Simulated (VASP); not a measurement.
# HfIr3 (Pm-3m) in VASP: single point with BLYP

Aim: the single point of HfIr3 with BLYP.

Program: VASP 6.6.1. These are calculated values, not measurements. Logs are shortened: lines on timing, memory, paths and dates and some standing lists are left out, and cuts for length are marked.

### Step 1. The cell of the first run

Symmetry: Pm-3m, No. 221, cubic system. Conventional cell: a = 3.926 Å, b = 3.926 Å, c = 3.926 Å, α = 90.00°, β = 90.00°, γ = 90.00°. Within 3.7 Å of Hf (site symmetry m-3m) lie 12 Ir at 2.78 Å. Within 3.7 Å of Ir (site symmetry 4/mmm) lie 4 Hf at 2.78 Å and 8 Ir at 2.78 Å.

### Step 2. Single point, BLYP

Contents of INCAR:

```
  PREC = Accurate
  ENCUT = 520
  EDIFF = 1E-7
  ISMEAR = -1
  SIGMA = 0.05
  LREAL = False
  LASPH = True
  NELM = 60
  ALGO = Normal
  ISIF = 2
  LWAVE = False
  LCHARG = False
  GGA = B5
  ALDAX = 1.0
  AGGAX = 1.0
  AGGAC = 1.0
  ALDAC = 0.0
  NBANDS = 26
```

Contents of KPOINTS:

```
Automatic mesh
0
Gamma
  4 4 4
  0.5 0.5 0.5
```

Contents of POSCAR:

```
HfIr3
1.0
    3.9260000000      0.0000000000      0.0000000000
    0.0000000000      3.9260000000      0.0000000000
    0.0000000000      0.0000000000      3.9260000000
Hf Ir
1 3
Direct
    0.0000000000      0.0000000000      0.0000000000
    0.0000000000      0.5000000000      0.5000000000
    0.5000000000      0.0000000000      0.5000000000
    0.5000000000      0.5000000000      0.0000000000
```

Potentials or basis: VASP PAW PBE potentials, release 64 (Hf_pv, Ir).

On the command line:

```sh
cat potpaw_PBE.64/Hf_pv/POTCAR potpaw_PBE.64/Ir/POTCAR > POTCAR
mpirun -np 1 vasp_std > vasp.out
```

OUTCAR:

```text
PREC = Accurate
   ENCUT = 520
   EDIFF = 1E-7
   ISMEAR = -1
   LREAL = False
   LASPH = True
   NELM = 60
   ISIF = 2
   GGA = B5

 ion  position               nearest neighbor table
   1  0.000  0.000  0.000-   2 2.78   3 2.78   4 2.78   2 2.78   3 2.78   2 2.78   4 2.78   2 2.78
                             3 2.78   4 2.78   3 2.78   4 2.78
   2  0.000  0.500  0.500-   1 2.78   3 2.78   4 2.78   1 2.78   4 2.78   1 2.78   3 2.78   1 2.78
                             3 2.78   4 2.78   4 2.78   3 2.78
   3  0.500  0.000  0.500-   1 2.78   2 2.78   4 2.78   1 2.78   4 2.78   2 2.78   4 2.78   4 2.78
                             1 2.78   2 2.78   1 2.78   2 2.78
   4  0.500  0.500  0.000-   1 2.78   2 2.78   3 2.78   2 2.78   3 2.78   1 2.78   3 2.78   3 2.78
                             1 2.78   2 2.78   2 2.78   1 2.78

  LATTYP: Found a simple cubic cell.
 ALAT       =     3.9260000000

  Lattice vectors:

 A1 = (   3.9260000000,   0.0000000000,   0.0000000000)
 A2 = (   0.0000000000,   3.9260000000,   0.0000000000)
 A3 = (   0.0000000000,   0.0000000000,   3.9260000000)

Analysis of symmetry for initial positions (statically):
=====================================================================
 Subroutine PRICEL returns:
 Original cell was already a primitive cell.

 Routine SETGRP: Setting up the symmetry group for a
 simple cubic supercell.

 Subroutine GETGRP returns: Found 48 space group operations
 (whereof 48 operations were pure point group operations)
 out of a pool of 48 trial point group operations.

The static configuration has the point symmetry O_h .

Analysis of symmetry for dynamics (positions and initial velocities):
=====================================================================
 Subroutine PRICEL returns:
 Original cell was already a primitive cell.

 Routine SETGRP: Setting up the symmetry group for a
 simple cubic supercell.

 Subroutine GETGRP returns: Found 48 space group operations
 (whereof 48 operations were pure point group operations)
 out of a pool of 48 trial point group operations.

The dynamic configuration has the point symmetry O_h .

 Subroutine INISYM returns: Found 48 space group operations
 (whereof 48 operations are pure point group operations),
 and found     1 'primitive' translations

----------------------------------------------------------------------------------------

                                     Primitive cell

  volume of cell :      60.5133

  direct lattice vectors                    reciprocal lattice vectors
     3.926000000  0.000000000  0.000000000     0.254712175  0.000000000  0.000000000
     0.000000000  3.926000000  0.000000000     0.000000000  0.254712175  0.000000000
     0.000000000  0.000000000  3.926000000     0.000000000  0.000000000  0.254712175

  length of vectors
     3.926000000  3.926000000  3.926000000     0.254712175  0.254712175  0.254712175

  position of ions in fractional coordinates (direct lattice)
     0.000000000  0.000000000  0.000000000
     0.000000000  0.500000000  0.500000000
     0.500000000  0.000000000  0.500000000
     0.500000000  0.500000000  0.000000000

  ion indices of the primitive-cell ions
   primitive index   ion index
                 1           1
                 2           2
                 3           3
                 4           4

----------------------------------------------------------------------------------------

 KPOINTS: Automatic mesh

Automatic generation of k-mesh.
 Grid dimensions read from file:
 generate k-points for:    4    4    4

 Generating k-lattice:

  Cartesian coordinates                     Fractional coordinates (reciprocal lattice)
     0.063678044  0.000000000  0.000000000     0.250000000  0.000000000  0.000000000
     0.000000000  0.063678044  0.000000000     0.000000000  0.250000000  0.000000000
     0.000000000  0.000000000  0.063678044     0.000000000  0.000000000  0.250000000

  Length of vectors
     0.063678044  0.063678044  0.063678044

  Shift w.r.t. Gamma in fractional coordinates (k-lattice)
     0.500000000  0.500000000  0.500000000

 Subroutine IBZKPT returns following result:
 ===========================================

 Found      4 irreducible k-points:

 Following reciprocal coordinates:
            Coordinates               Weight
  0.125000  0.125000  0.125000      8.000000
  0.375000  0.125000  0.125000     24.000000
  0.375000  0.375000  0.125000     24.000000
  0.375000  0.375000  0.375000      8.000000
   k-points           NKPTS =      4   k-points in BZ     NKDIM =      4   number of bands    NBANDS=     26
   number of dos      NEDOS =    301   number of ions     NIONS =      4
   total plane-waves  NPLWV =  27000
   dimension x,y,z NGX =    30 NGY =   30 NGZ =   30
   dimension x,y,z NGXF=    60 NGYF=   60 NGZF=   60
   ions per type =               1   3
   NGX,Y,Z   is equivalent  to a cutoff of  12.70, 12.70, 12.70 a.u.
   NGXF,Y,Z  is equivalent  to a cutoff of  25.41, 25.41, 25.41 a.u.
 SYSTEM =  unknown system
   PREC   = accura    normal or accurate (medium, high low for compatibility)
   ISTART =      0    job   : 0-new  1-cont  2-samecut
   ICHARG =      2    charge: 1-file 2-atom 10-const
   ISPIN  =      1    spin polarized calculation?
   LNONCOLLINEAR =      F non collinear calculations
   LSORBIT =      F    spin-orbit coupling
   LASPH  =      T    aspherical Exc in radial PAW
   ENCUT  =  520.0 eV  38.22 Ry    6.18 a.u.   7.30  7.30  7.30*2*pi/ulx,y,z
   NELM   =     60;   NELMIN=  2; NELMDL= -5     # of ELM steps
   EDIFF  = 0.1E-06   stopping-criterion for ELM
   LREAL  =      F    real-space projection
   EDIFFG = 0.1E-05   stopping-criterion for IOM
   NSW    =      0    number of steps for IOM
   IBRION =     -1    ionic relax: 0-MD 1-quasi-New 2-CG
   NFREE  =      0    steps in history (QN), initial steepest desc. (CG)
   ISIF   =      2    stress and relaxation
   ISYM   =      2    0-nonsym 1-usesym 2-fastsym
   POTIM  = 0.5000    time-step for ionic-motion
   TEBEG  =    0.0;   TEEND  =   0.0 temperature during run
   PSTRESS=    0.0 pullay stress
   NELECT =      37.0000    total number of electrons
   NUPDOWN=      -1.0000    fix difference up-down
   EMIN   =  10.00;   EMAX   =-10.00  energy-range for DOS
   EFERMI =   0.00;   METHOD = LEGACY
   ISMEAR =    -1;   SIGMA  =   0.05  broadening in eV -4-tet -1-fermi 0-gaus
   EFERMI_NEDOS =   21; number of points for ismear=-14 and -15
   IALGO  =     38    algorithm
   IMIX   =      4    mixing-type and parameters
     AMIX     =   0.40;   BMIX     =  1.00
     AMIX_MAG =   1.60;   BMIX_MAG =  1.00
  volume/ion in A,a.u.               =      15.13       102.09
  Fermi-wavevector in a.u.,A,eV,Ry     =   1.389500  2.625774 26.268895  1.930709
  Thomas-Fermi vector in A             =   2.513524
   LORBIT       =      0    0 simple, 1 ext, 2 COOP (PROOUT), +10 PAW based schemes
   GGA     = B5    functional components
   LHFCALC =     F    Hartree Fock is set to
   AEXX    =    0.0000 exact exchange contribution
   IVDW    =     0    specifies the selected vdW correction
   LEPSILON=     F    determine dielectric tensor
   LRPA    =     F    only Hartree local field effects (RPA)
 non-spin polarized calculation
  energy-cutoff  :      520.00
  volume of cell :       60.51
 maximum number of plane-waves:      1641
 NGX is ok and might be reduce to    30
   NGX = 15   NGY = 15   NGZ = 15

 number of electron      36.9999994 magnetization

 Free energy of the ion-electron system (eV)
  ---------------------------------------------------
  ext. energy  EPLUGINS =         0.00000000
  ---------------------------------------------------
  free energy    TOTEN  =       -33.89727300 eV

  energy without entropy =      -33.86148364  energy(sigma->0) =      -33.87937832

 E-fermi :   8.9389     XC(G=0): -12.7927

 val. band max:        8.8876734020   @ k =   0.1250   0.1250   0.1250
 cond. band min:       9.2378280132   @ k =   0.3750   0.3750   0.3750
 fundamental gap:      0.3501546112
 Fermi energy:         8.9388966400

 k-point     1 :       0.1250    0.1250    0.1250
  band No.  band energies     occupation
      1     -20.9508      2.00000
      2     -20.9354      2.00000
      3     -20.9354      2.00000
      4       0.3993      2.00000
      5       3.1861      2.00000
      6       3.1861      2.00000
[... 18 lines left out ...]
     25      15.7325      0.00000
     26      15.7326      0.00000

 k-point     2 :       0.3750    0.1250    0.1250
  band No.  band energies     occupation
      1     -20.9966      2.00000
      2     -20.9512      2.00000
      3     -20.9423      2.00000
      4       1.9288      2.00000
      5       3.5086      2.00000
      6       4.0984      2.00000
[... 18 lines left out ...]
     25      14.2167      0.00000
     26      17.0616      0.00000

 k-point     3 :       0.3750    0.3750    0.1250
  band No.  band energies     occupation
      1     -20.9877      2.00000
      2     -20.9761      2.00000
      3     -20.9519      2.00000
      4       2.8534      2.00000
      5       3.9957      2.00000
      6       4.1176      2.00000
[... 18 lines left out ...]
     25      13.6191      0.00000
     26      15.9614      0.00000

 k-point     4 :       0.3750    0.3750    0.3750
  band No.  band energies     occupation
      1     -20.9765      2.00000
      2     -20.9614      2.00000
      3     -20.9614      2.00000
      4       2.5532      2.00000
      5       3.0681      2.00000
      6       3.0681      2.00000
[... 18 lines left out ...]
     25      14.5474      0.00000
     26      15.1345      0.00000

------------------------ aborting loop because EDIFF is reached ----------------------------------------

  FORCE on cell =-STRESS in cart. coord.  units (eV):
  Direction    XX          YY          ZZ          XY          YZ          ZX
  --------------------------------------------------------------------------------------
  -------------------------------------------------------------------------------------
  Total        9.1836858      9.1836858      9.1836858     -0.0000000     -0.0000000      0.0000000
  in kB      243.1513651    243.1513651    243.1513651     -0.0000000     -0.0000000      0.0000000
  external PRESSURE =     243.1513651 kB  Pullay stress =       0.0000000 kB

 VOLUME and BASIS-vectors are now :
 -----------------------------------------------------------------------------
  energy-cutoff  :      520.00
  volume of cell :       60.51
      direct lattice vectors                 reciprocal lattice vectors
     3.926000000  0.000000000  0.000000000     0.254712175  0.000000000  0.000000000
     0.000000000  3.926000000  0.000000000     0.000000000  0.254712175  0.000000000
     0.000000000  0.000000000  3.926000000     0.000000000  0.000000000  0.254712175

 POSITION                                       TOTAL-FORCE (eV/Angst)
 -----------------------------------------------------------------------------------
      0.00000      0.00000      0.00000         0.000000      0.000000      0.000000
      0.00000      1.96300      1.96300         0.000000      0.000000      0.000000
      1.96300      0.00000      1.96300         0.000000      0.000000      0.000000
      1.96300      1.96300      0.00000         0.000000      0.000000      0.000000
 -----------------------------------------------------------------------------------
    total drift:                                0.000000      0.000000     -0.000000

  FREE ENERGIE OF THE ION-ELECTRON SYSTEM (eV)
  ---------------------------------------------------
  free  energy   TOTEN  =       -33.8972730030 eV

  energy  without entropy=      -33.8614836414  energy(sigma->0) =      -33.87937832
```

Run time: 31 s. Hardware: 1 thread of Intel Xeon 8259CL, shared host; peak memory 0.17 GiB.

Results:

```yaml
Free_energy: -33.8973 eV
Pressure: 24.3 GPa
Band_gap_on_the_k_mesh: zero (an odd number of electrons rules out a gap without spin polarisation)
```

Levels at points of the mesh, in eV from the Fermi level:
```
           k point  band 14  band 15  band 16  band 17  band 18  band 19  band 20  band 21  band 22  band 23
(0.12, 0.12, 0.12)    -0.17    -0.17    -0.05    -0.05     0.65     1.64     1.86     3.77     3.77     4.42
```

Caveat: the k points lie up to 0.40 Å⁻¹ apart, too coarse for converged energies and pressures of a metal; the PAW data sets were made with another functional, which shifts forces and pressure a little; spin-orbit coupling is left out, which moves the levels of the heavy elements.
